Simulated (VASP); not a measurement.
# YSe (Fm-3m) in VASP: a series of runs

Runs on YSe. Level: PBEsol. Tasks: single point.

All numbers are computed with VASP 6.6.1; they aren't measurements. Logs are shortened: lines on timing, memory, paths and dates and some standing lists are left out, and cuts for length are marked.

### 1 The cell of the first run

It takes space group Fm-3m (No. 225, cubic). Conventional cell: a = 5.632 Å, b = 5.632 Å, c = 5.632 Å, α = 90.00°, β = 90.00°, γ = 90.00°. Y (site symmetry m-3m) has 6 Se at 2.82 Å within 3.7 Å. Se (site symmetry m-3m) has 6 Y at 2.82 Å within 3.7 Å.

### 2 Single point, PBEsol (22.33 Å³/atom)

Input file INCAR:

```
SYSTEM = YSe
PREC = Accurate
ENCUT = 520
EDIFF = 1E-6
ISMEAR = 0
SIGMA = 0.1
LREAL = .False.
LASPH = .True.
NELM = 80
ALGO = Normal
ISIF = 2
LWAVE = .False.
LCHARG = .False.
GGA = PS
NBANDS = 16
```

Input file KPOINTS:

```
regular mesh
0
Gamma
  12 12 12
  0 0 0
```

Input file POSCAR:

```
YSe
1.0
    0.0000000000      2.8159762225      2.8159762225
    2.8159762225      0.0000000000      2.8159762225
    2.8159762225      2.8159762225      0.0000000000
Y Se
1 1
Direct
    0.5000000000      0.5000000000      0.5000000000
    0.0000000000      0.0000000000      0.0000000000
```

Potentials or basis: VASP PAW PBE potentials, release 64 (Y_sv, Se).

Command:

```console
cat potpaw_PBE.64/Y_sv/POTCAR potpaw_PBE.64/Se/POTCAR > POTCAR
mpirun -np 1 vasp_std > vasp.out
```

OUTCAR:

```text
SYSTEM = YSe
   PREC = Accurate
   ENCUT = 520
   EDIFF = 1E-6
   ISMEAR = 0
   LREAL = .False.
   LASPH = .True.
   NELM = 80
   ISIF = 2
   GGA = PS

 ion  position               nearest neighbor table
   1  0.500  0.500  0.500-   2 2.82   2 2.82   2 2.82   2 2.82   2 2.82   2 2.82
   2  0.000  0.000  0.000-   1 2.82   1 2.82   1 2.82   1 2.82   1 2.82   1 2.82

  LATTYP: Found a face centered cubic cell.
 ALAT       =     5.6319524450

  Lattice vectors:

 A1 = (   0.0000000000,   2.8159762225,   2.8159762225)
 A2 = (   2.8159762225,   0.0000000000,   2.8159762225)
 A3 = (   2.8159762225,   2.8159762225,   0.0000000000)

Analysis of symmetry for initial positions (statically):
=====================================================================
 Subroutine PRICEL returns:
 Original cell was already a primitive cell.

 Routine SETGRP: Setting up the symmetry group for a
 face centered cubic supercell.

 Subroutine GETGRP returns: Found 48 space group operations
 (whereof 48 operations were pure point group operations)
 out of a pool of 48 trial point group operations.

The static configuration has the point symmetry O_h .

Analysis of symmetry for dynamics (positions and initial velocities):
=====================================================================
 Subroutine PRICEL returns:
 Original cell was already a primitive cell.

 Routine SETGRP: Setting up the symmetry group for a
 face centered cubic supercell.

 Subroutine GETGRP returns: Found 48 space group operations
 (whereof 48 operations were pure point group operations)
 out of a pool of 48 trial point group operations.

The dynamic configuration has the point symmetry O_h .

 Subroutine INISYM returns: Found 48 space group operations
 (whereof 48 operations are pure point group operations),
 and found     1 'primitive' translations

----------------------------------------------------------------------------------------

                                     Primitive cell

  volume of cell :      44.6598

  direct lattice vectors                    reciprocal lattice vectors
     0.000000000  2.815976222  2.815976222    -0.177558317  0.177558317  0.177558317
     2.815976222  0.000000000  2.815976222     0.177558317 -0.177558317  0.177558317
     2.815976222  2.815976222  0.000000000     0.177558317  0.177558317 -0.177558317

  length of vectors
     3.982391765  3.982391765  3.982391765     0.307540027  0.307540027  0.307540027

  position of ions in fractional coordinates (direct lattice)
[... 75 lines left out ...]
   LSORBIT =      F    spin-orbit coupling
   LASPH  =      T    aspherical Exc in radial PAW
   ENCUT  =  520.0 eV  38.22 Ry    6.18 a.u.   7.40  7.40  7.40*2*pi/ulx,y,z
   NELM   =     80;   NELMIN=  2; NELMDL= -5     # of ELM steps
   EDIFF  = 0.1E-05   stopping-criterion for ELM
   LREAL  =      F    real-space projection
   EDIFFG = 0.1E-04   stopping-criterion for IOM
   NSW    =      0    number of steps for IOM
   IBRION =     -1    ionic relax: 0-MD 1-quasi-New 2-CG
   NFREE  =      0    steps in history (QN), initial steepest desc. (CG)
   ISIF   =      2    stress and relaxation
   ISYM   =      2    0-nonsym 1-usesym 2-fastsym
   POTIM  = 0.5000    time-step for ionic-motion
   TEBEG  =    0.0;   TEEND  =   0.0 temperature during run
   PSTRESS=    0.0 pullay stress
   NELECT =      17.0000    total number of electrons
   NUPDOWN=      -1.0000    fix difference up-down
   EMIN   =  10.00;   EMAX   =-10.00  energy-range for DOS
   EFERMI =   0.00;   METHOD = LEGACY
   ISMEAR =     0;   SIGMA  =   0.10  broadening in eV -4-tet -1-fermi 0-gaus
   EFERMI_NEDOS =   21; number of points for ismear=-14 and -15
   IALGO  =     38    algorithm
   IMIX   =      4    mixing-type and parameters
     AMIX     =   0.40;   BMIX     =  1.00
     AMIX_MAG =   1.60;   BMIX_MAG =  1.00
  volume/ion in A,a.u.               =      22.33       150.69
  Fermi-wavevector in a.u.,A,eV,Ry     =   1.186457  2.242079 19.152666  1.407681
  Thomas-Fermi vector in A             =   2.322630
   LORBIT       =      0    0 simple, 1 ext, 2 COOP (PROOUT), +10 PAW based schemes
   GGA     = PS    functional components
   LHFCALC =     F    Hartree Fock is set to
   AEXX    =    0.0000 exact exchange contribution
   IVDW    =     0    specifies the selected vdW correction
   LEPSILON=     F    determine dielectric tensor
   LRPA    =     F    only Hartree local field effects (RPA)
 non-spin polarized calculation
 Gauss-broadening in eV      SIGMA  =   0.10
  energy-cutoff  :      520.00
  volume of cell :       44.66
 maximum number of plane-waves:      1243
 NGX is ok and might be reduce to    30
   NGX = 15   NGY = 15   NGZ = 15

 number of electron      17.0000000 magnetization

 Free energy of the ion-electron system (eV)
  ---------------------------------------------------
  ext. energy  EPLUGINS =         0.00000000
  ---------------------------------------------------
  free energy    TOTEN  =       -14.38066948 eV

  energy without entropy =      -14.37840426  energy(sigma->0) =      -14.37953687

 E-fermi :   6.2734     XC(G=0): -10.5994

 val. band max:        6.2653585311   @ k =   0.1667   0.0000   0.0000
 cond. band min:       6.3782864301   @ k =  -0.1667   0.2500   0.0833
 fundamental gap:      0.1129278990
 Fermi energy:         6.2733655754

 k-point     1 :       0.0000    0.0000    0.0000
  band No.  band energies     occupation
      1     -37.0933      2.00000
      2     -17.0935      2.00000
      3     -17.0935      2.00000
      4     -17.0935      2.00000
      5      -9.0585      2.00000
      6       3.3198      2.00000
[... 433 lines left out ...]
      3     -17.1721      2.00000
      4     -17.1267      2.00000
      5      -7.9210      2.00000
      6      -0.3915      2.00000
[... 8 lines left out ...]
     15      13.3818      0.00000
     16      13.8356      0.00000

 [... further k-points ...]
[... 5 lines left out ...]
  --------------------------------------------------------------------------------------
  -------------------------------------------------------------------------------------
  Total        0.8095073      0.8095073      0.8095073      0.0000000     -0.0000000      0.0000000
  in kB       29.0411909     29.0411909     29.0411909      0.0000000     -0.0000000      0.0000000
  external PRESSURE =      29.0411909 kB  Pullay stress =       0.0000000 kB

 VOLUME and BASIS-vectors are now :
 -----------------------------------------------------------------------------
  energy-cutoff  :      520.00
  volume of cell :       44.66
      direct lattice vectors                 reciprocal lattice vectors
     0.000000000  2.815976222  2.815976222    -0.177558317  0.177558317  0.177558317
     2.815976222  0.000000000  2.815976222     0.177558317 -0.177558317  0.177558317
     2.815976222  2.815976222  0.000000000     0.177558317  0.177558317 -0.177558317

 POSITION                                       TOTAL-FORCE (eV/Angst)
 -----------------------------------------------------------------------------------
      2.81598      2.81598      2.81598        -0.000000     -0.000000     -0.000000
      0.00000      0.00000      0.00000         0.000000      0.000000      0.000000
 -----------------------------------------------------------------------------------
    total drift:                                0.000000     -0.000000      0.000000

  FREE ENERGIE OF THE ION-ELECTRON SYSTEM (eV)
  ---------------------------------------------------
  free  energy   TOTEN  =       -14.3806694792 eV

  energy  without entropy=      -14.3784042599  energy(sigma->0) =      -14.37953687
```

OSZICAR:

```text
N       E                     dE             d eps       ncg     rms          rms(c)
DAV:   1     0.573861979003E+02    0.57386E+02   -0.79155E+03  2304   0.977E+02
DAV:   2    -0.113266378579E+02   -0.68713E+02   -0.65278E+02  3160   0.212E+02
DAV:   3    -0.149070962198E+02   -0.35805E+01   -0.35578E+01  3480   0.349E+01
DAV:   4    -0.149823777361E+02   -0.75282E-01   -0.75244E-01  2744   0.453E+00
DAV:   5    -0.149837010187E+02   -0.13233E-02   -0.13233E-02  3192   0.469E-01    0.271E+01
DAV:   6    -0.144480124932E+02    0.53569E+00   -0.64717E-01  2744   0.513E+00    0.191E+01
DAV:   7    -0.144006356962E+02    0.47377E-01   -0.43635E-01  3352   0.416E+00    0.407E+00
DAV:   8    -0.143811596208E+02    0.19476E-01   -0.99138E-02  2632   0.209E+00    0.289E-01
DAV:   9    -0.143806693955E+02    0.49023E-03   -0.60946E-03  2608   0.555E-01    0.139E-01
DAV:  10    -0.143806648726E+02    0.45228E-05   -0.19187E-04  3024   0.111E-01    0.123E-01
DAV:  11    -0.143806718239E+02   -0.69512E-05   -0.32660E-05  2816   0.457E-02    0.568E-02
DAV:  12    -0.143806696852E+02    0.21387E-05   -0.49286E-06  2760   0.175E-02    0.524E-03
DAV:  13    -0.143806694792E+02    0.20606E-06   -0.27997E-07  1592   0.414E-03
   1 F= -.14380669E+02 E0= -.14379537E+02  d E =-.226522E-02
```

It took 26 s on 1 thread of Intel Xeon 8481C, shared host; peak memory 0.23 GiB.

What came out:

```
Free energy            : -14.3807 eV
Pressure               : 2.9 GPa
Band gap on the k mesh : zero (an odd number of electrons rules out a gap without spin polarisation)
```

Caveat: the PAW data sets were made with another functional, which shifts forces and pressure a little; an odd number of electrons without spin polarisation forces a metal; a magnetic or distorted state may lie lower.

### 3 Single point, PBEsol

This run uses another cell than the first one, of 23.02 Å³/atom.

Input file INCAR:

```
SYSTEM = YSe
PREC     = Accurate       ! precision mode
ENCUT    = 520            ! plane-wave cutoff, eV
EDIFF    = 1E-6           ! SCF threshold, eV
ISMEAR   = 0              ! smearing method
SIGMA    = 0.1            ! smearing width, eV
LREAL    = .False.        ! projectors in reciprocal space
LASPH    = .True.         ! aspherical terms in the spheres
NELM     = 60             ! most SCF steps
ALGO     = Normal         ! electronic algorithm
ISIF     = 2              ! what is computed and relaxed
LWAVE    = .False.        ! write WAVECAR
LCHARG   = .True.         ! write CHGCAR
GGA      = PS             ! functional
LELF     = .True.         ! ELF
LVHAR    = .True.       
NBANDS   = 16             ! bands
```

KPOINTS is that of step 2.

Input file POSCAR:

```
YSe
1.0
    0.0000000000      2.8447126585      2.8447126585
    2.8447126585      0.0000000000      2.8447126585
    2.8447126585      2.8447126585      0.0000000000
Y Se
1 1
Direct
    0.5000000000      0.5000000000      0.5000000000
    0.0000000000      0.0000000000      0.0000000000
```

Potentials or basis: VASP PAW PBE potentials, release 64 (Y_sv, Se).

Command:

```console
cat potpaw_PBE.64/Y_sv/POTCAR potpaw_PBE.64/Se/POTCAR > POTCAR
mpirun -np 1 vasp_std > vasp.out
```

OUTCAR:

```text
SYSTEM = YSe
   PREC = Accurate
   ENCUT = 520
   EDIFF = 1E-6
   ISMEAR = 0
   LREAL = .False.
   LASPH = .True.
   NELM = 60
   ISIF = 2
   GGA = PS

 ion  position               nearest neighbor table
   1  0.500  0.500  0.500-   2 2.84   2 2.84   2 2.84   2 2.84   2 2.84   2 2.84
   2  0.000  0.000  0.000-   1 2.84   1 2.84   1 2.84   1 2.84   1 2.84   1 2.84

  LATTYP: Found a face centered cubic cell.
 ALAT       =     5.6894253170

  Lattice vectors:

 A1 = (   0.0000000000,   2.8447126585,   2.8447126585)
 A2 = (   2.8447126585,   0.0000000000,   2.8447126585)
 A3 = (   2.8447126585,   2.8447126585,   0.0000000000)

Analysis of symmetry for initial positions (statically):
=====================================================================
 Subroutine PRICEL returns:
 Original cell was already a primitive cell.

 Routine SETGRP: Setting up the symmetry group for a
 face centered cubic supercell.

 Subroutine GETGRP returns: Found 48 space group operations
 (whereof 48 operations were pure point group operations)
 out of a pool of 48 trial point group operations.

The static configuration has the point symmetry O_h .

[... 156 lines left out ...]
  ---------------------------------------------------
  free energy    TOTEN  =       -14.39317548 eV

  energy without entropy =      -14.39062059  energy(sigma->0) =      -14.39189803

 E-fermi :   6.0566     XC(G=0): -10.4621

 val. band max:        6.0387692671   @ k =   0.1667   0.0000   0.0000
 cond. band min:       6.1594076561   @ k =  -0.1667   0.2500   0.0833
 fundamental gap:      0.1206383889
 Fermi energy:         6.0565686540

 k-point     1 :       0.0000    0.0000    0.0000
  band No.  band energies     occupation
      1     -37.4146      2.00000
      2     -17.4078      2.00000
      3     -17.4078      2.00000
      4     -17.4078      2.00000
      5      -9.1775      2.00000
      6       3.0785      2.00000
[... 433 lines left out ...]
      3     -17.4773      2.00000
      4     -17.4376      2.00000
      5      -8.1260      2.00000
      6      -0.5136      2.00000
[... 8 lines left out ...]
     15      12.9402      0.00000
     16      13.3915      0.00000

 [... further k-points ...]
[... 5 lines left out ...]
  --------------------------------------------------------------------------------------
  -------------------------------------------------------------------------------------
  Total        0.0176359      0.0176359      0.0176359      0.0000000      0.0000000      0.0000000
  in kB        0.6137102      0.6137102      0.6137102      0.0000000      0.0000000      0.0000000
  external PRESSURE =       0.6137102 kB  Pullay stress =       0.0000000 kB

 VOLUME and BASIS-vectors are now :
 -----------------------------------------------------------------------------
  energy-cutoff  :      520.00
  volume of cell :       46.04
      direct lattice vectors                 reciprocal lattice vectors
     0.000000000  2.844712659  2.844712659    -0.175764676  0.175764676  0.175764676
     2.844712659  0.000000000  2.844712659     0.175764676 -0.175764676  0.175764676
     2.844712659  2.844712659  0.000000000     0.175764676  0.175764676 -0.175764676

 POSITION                                       TOTAL-FORCE (eV/Angst)
 -----------------------------------------------------------------------------------
      2.84471      2.84471      2.84471        -0.000000     -0.000000     -0.000000
      0.00000      0.00000      0.00000         0.000000      0.000000      0.000000
 -----------------------------------------------------------------------------------
    total drift:                                0.000000     -0.000000      0.000000

  FREE ENERGIE OF THE ION-ELECTRON SYSTEM (eV)
  ---------------------------------------------------
  free  energy   TOTEN  =       -14.3931754780 eV

  energy  without entropy=      -14.3906205877  energy(sigma->0) =      -14.39189803
```

OSZICAR:

```text
N       E                     dE             d eps       ncg     rms          rms(c)
DAV:   1     0.584480162996E+02    0.58448E+02   -0.78965E+03  2304   0.966E+02
DAV:   2    -0.110321633568E+02   -0.69480E+02   -0.65256E+02  3168   0.212E+02
DAV:   3    -0.149277834977E+02   -0.38956E+01   -0.38678E+01  3632   0.361E+01
DAV:   4    -0.150156374544E+02   -0.87854E-01   -0.87838E-01  2744   0.495E+00
DAV:   5    -0.150171028688E+02   -0.14654E-02   -0.14654E-02  3184   0.508E-01    0.254E+01
DAV:   6    -0.144632094960E+02    0.55389E+00   -0.67283E-01  2688   0.514E+00    0.181E+01
DAV:   7    -0.144116170066E+02    0.51592E-01   -0.43397E-01  3368   0.408E+00    0.428E+00
DAV:   8    -0.143938234284E+02    0.17794E-01   -0.95524E-02  2608   0.202E+00    0.291E-01
DAV:   9    -0.143931928213E+02    0.63061E-03   -0.61079E-03  2632   0.548E-01    0.136E-01
DAV:  10    -0.143931703436E+02    0.22478E-04   -0.24609E-04  3040   0.129E-01    0.132E-01
DAV:  11    -0.143931779390E+02   -0.75954E-05   -0.35550E-05  2696   0.487E-02    0.586E-02
DAV:  12    -0.143931758093E+02    0.21297E-05   -0.50857E-06  2864   0.173E-02    0.669E-03
DAV:  13    -0.143931754780E+02    0.33128E-06   -0.42385E-07  1616   0.478E-03
   1 F= -.14393175E+02 E0= -.14391898E+02  d E =-.255489E-02
```

stdout:

```text
POSCAR found type information on POSCAR Y Se
 POSCAR found :  2 types and       2 ions
 scaLAPACK will be used
 -----------------------------------------------------------------------------
|                                                                             |
|                                                                             |
|     You enforced a specific xc type in the INCAR file but a different       |
|     I HOPE YOU KNOW WHAT YOU ARE DOING!                                     |
|                                                                             |
 -----------------------------------------------------------------------------

 LDA part: xc-table for (Slater+PW92), standard interpolation
 POSCAR, INCAR and KPOINTS ok, starting setup
 FFT: planning ... GRIDC
 FFT: planning ... GRID_SOFT
 FFT: planning ... GRID
 WAVECAR not read
 entering main loop
```

It took 27 s on 1 thread of Intel Xeon 8481C, shared host; peak memory 0.22 GiB.

Results:

```yaml
Free_energy: -14.3932 eV
Pressure: 0.1 GPa
Band_gap_on_the_k_mesh: zero (an odd number of electrons rules out a gap without spin polarisation)
```

Caveat: the PAW data sets were made with another functional, which shifts forces and pressure a little; an odd number of electrons without spin polarisation forces a metal; a magnetic or distorted state may lie lower.

(Continued in part 2 of 2.)

The gap in the log of VASP goes by the Fermi energy; the results here count the filled bands.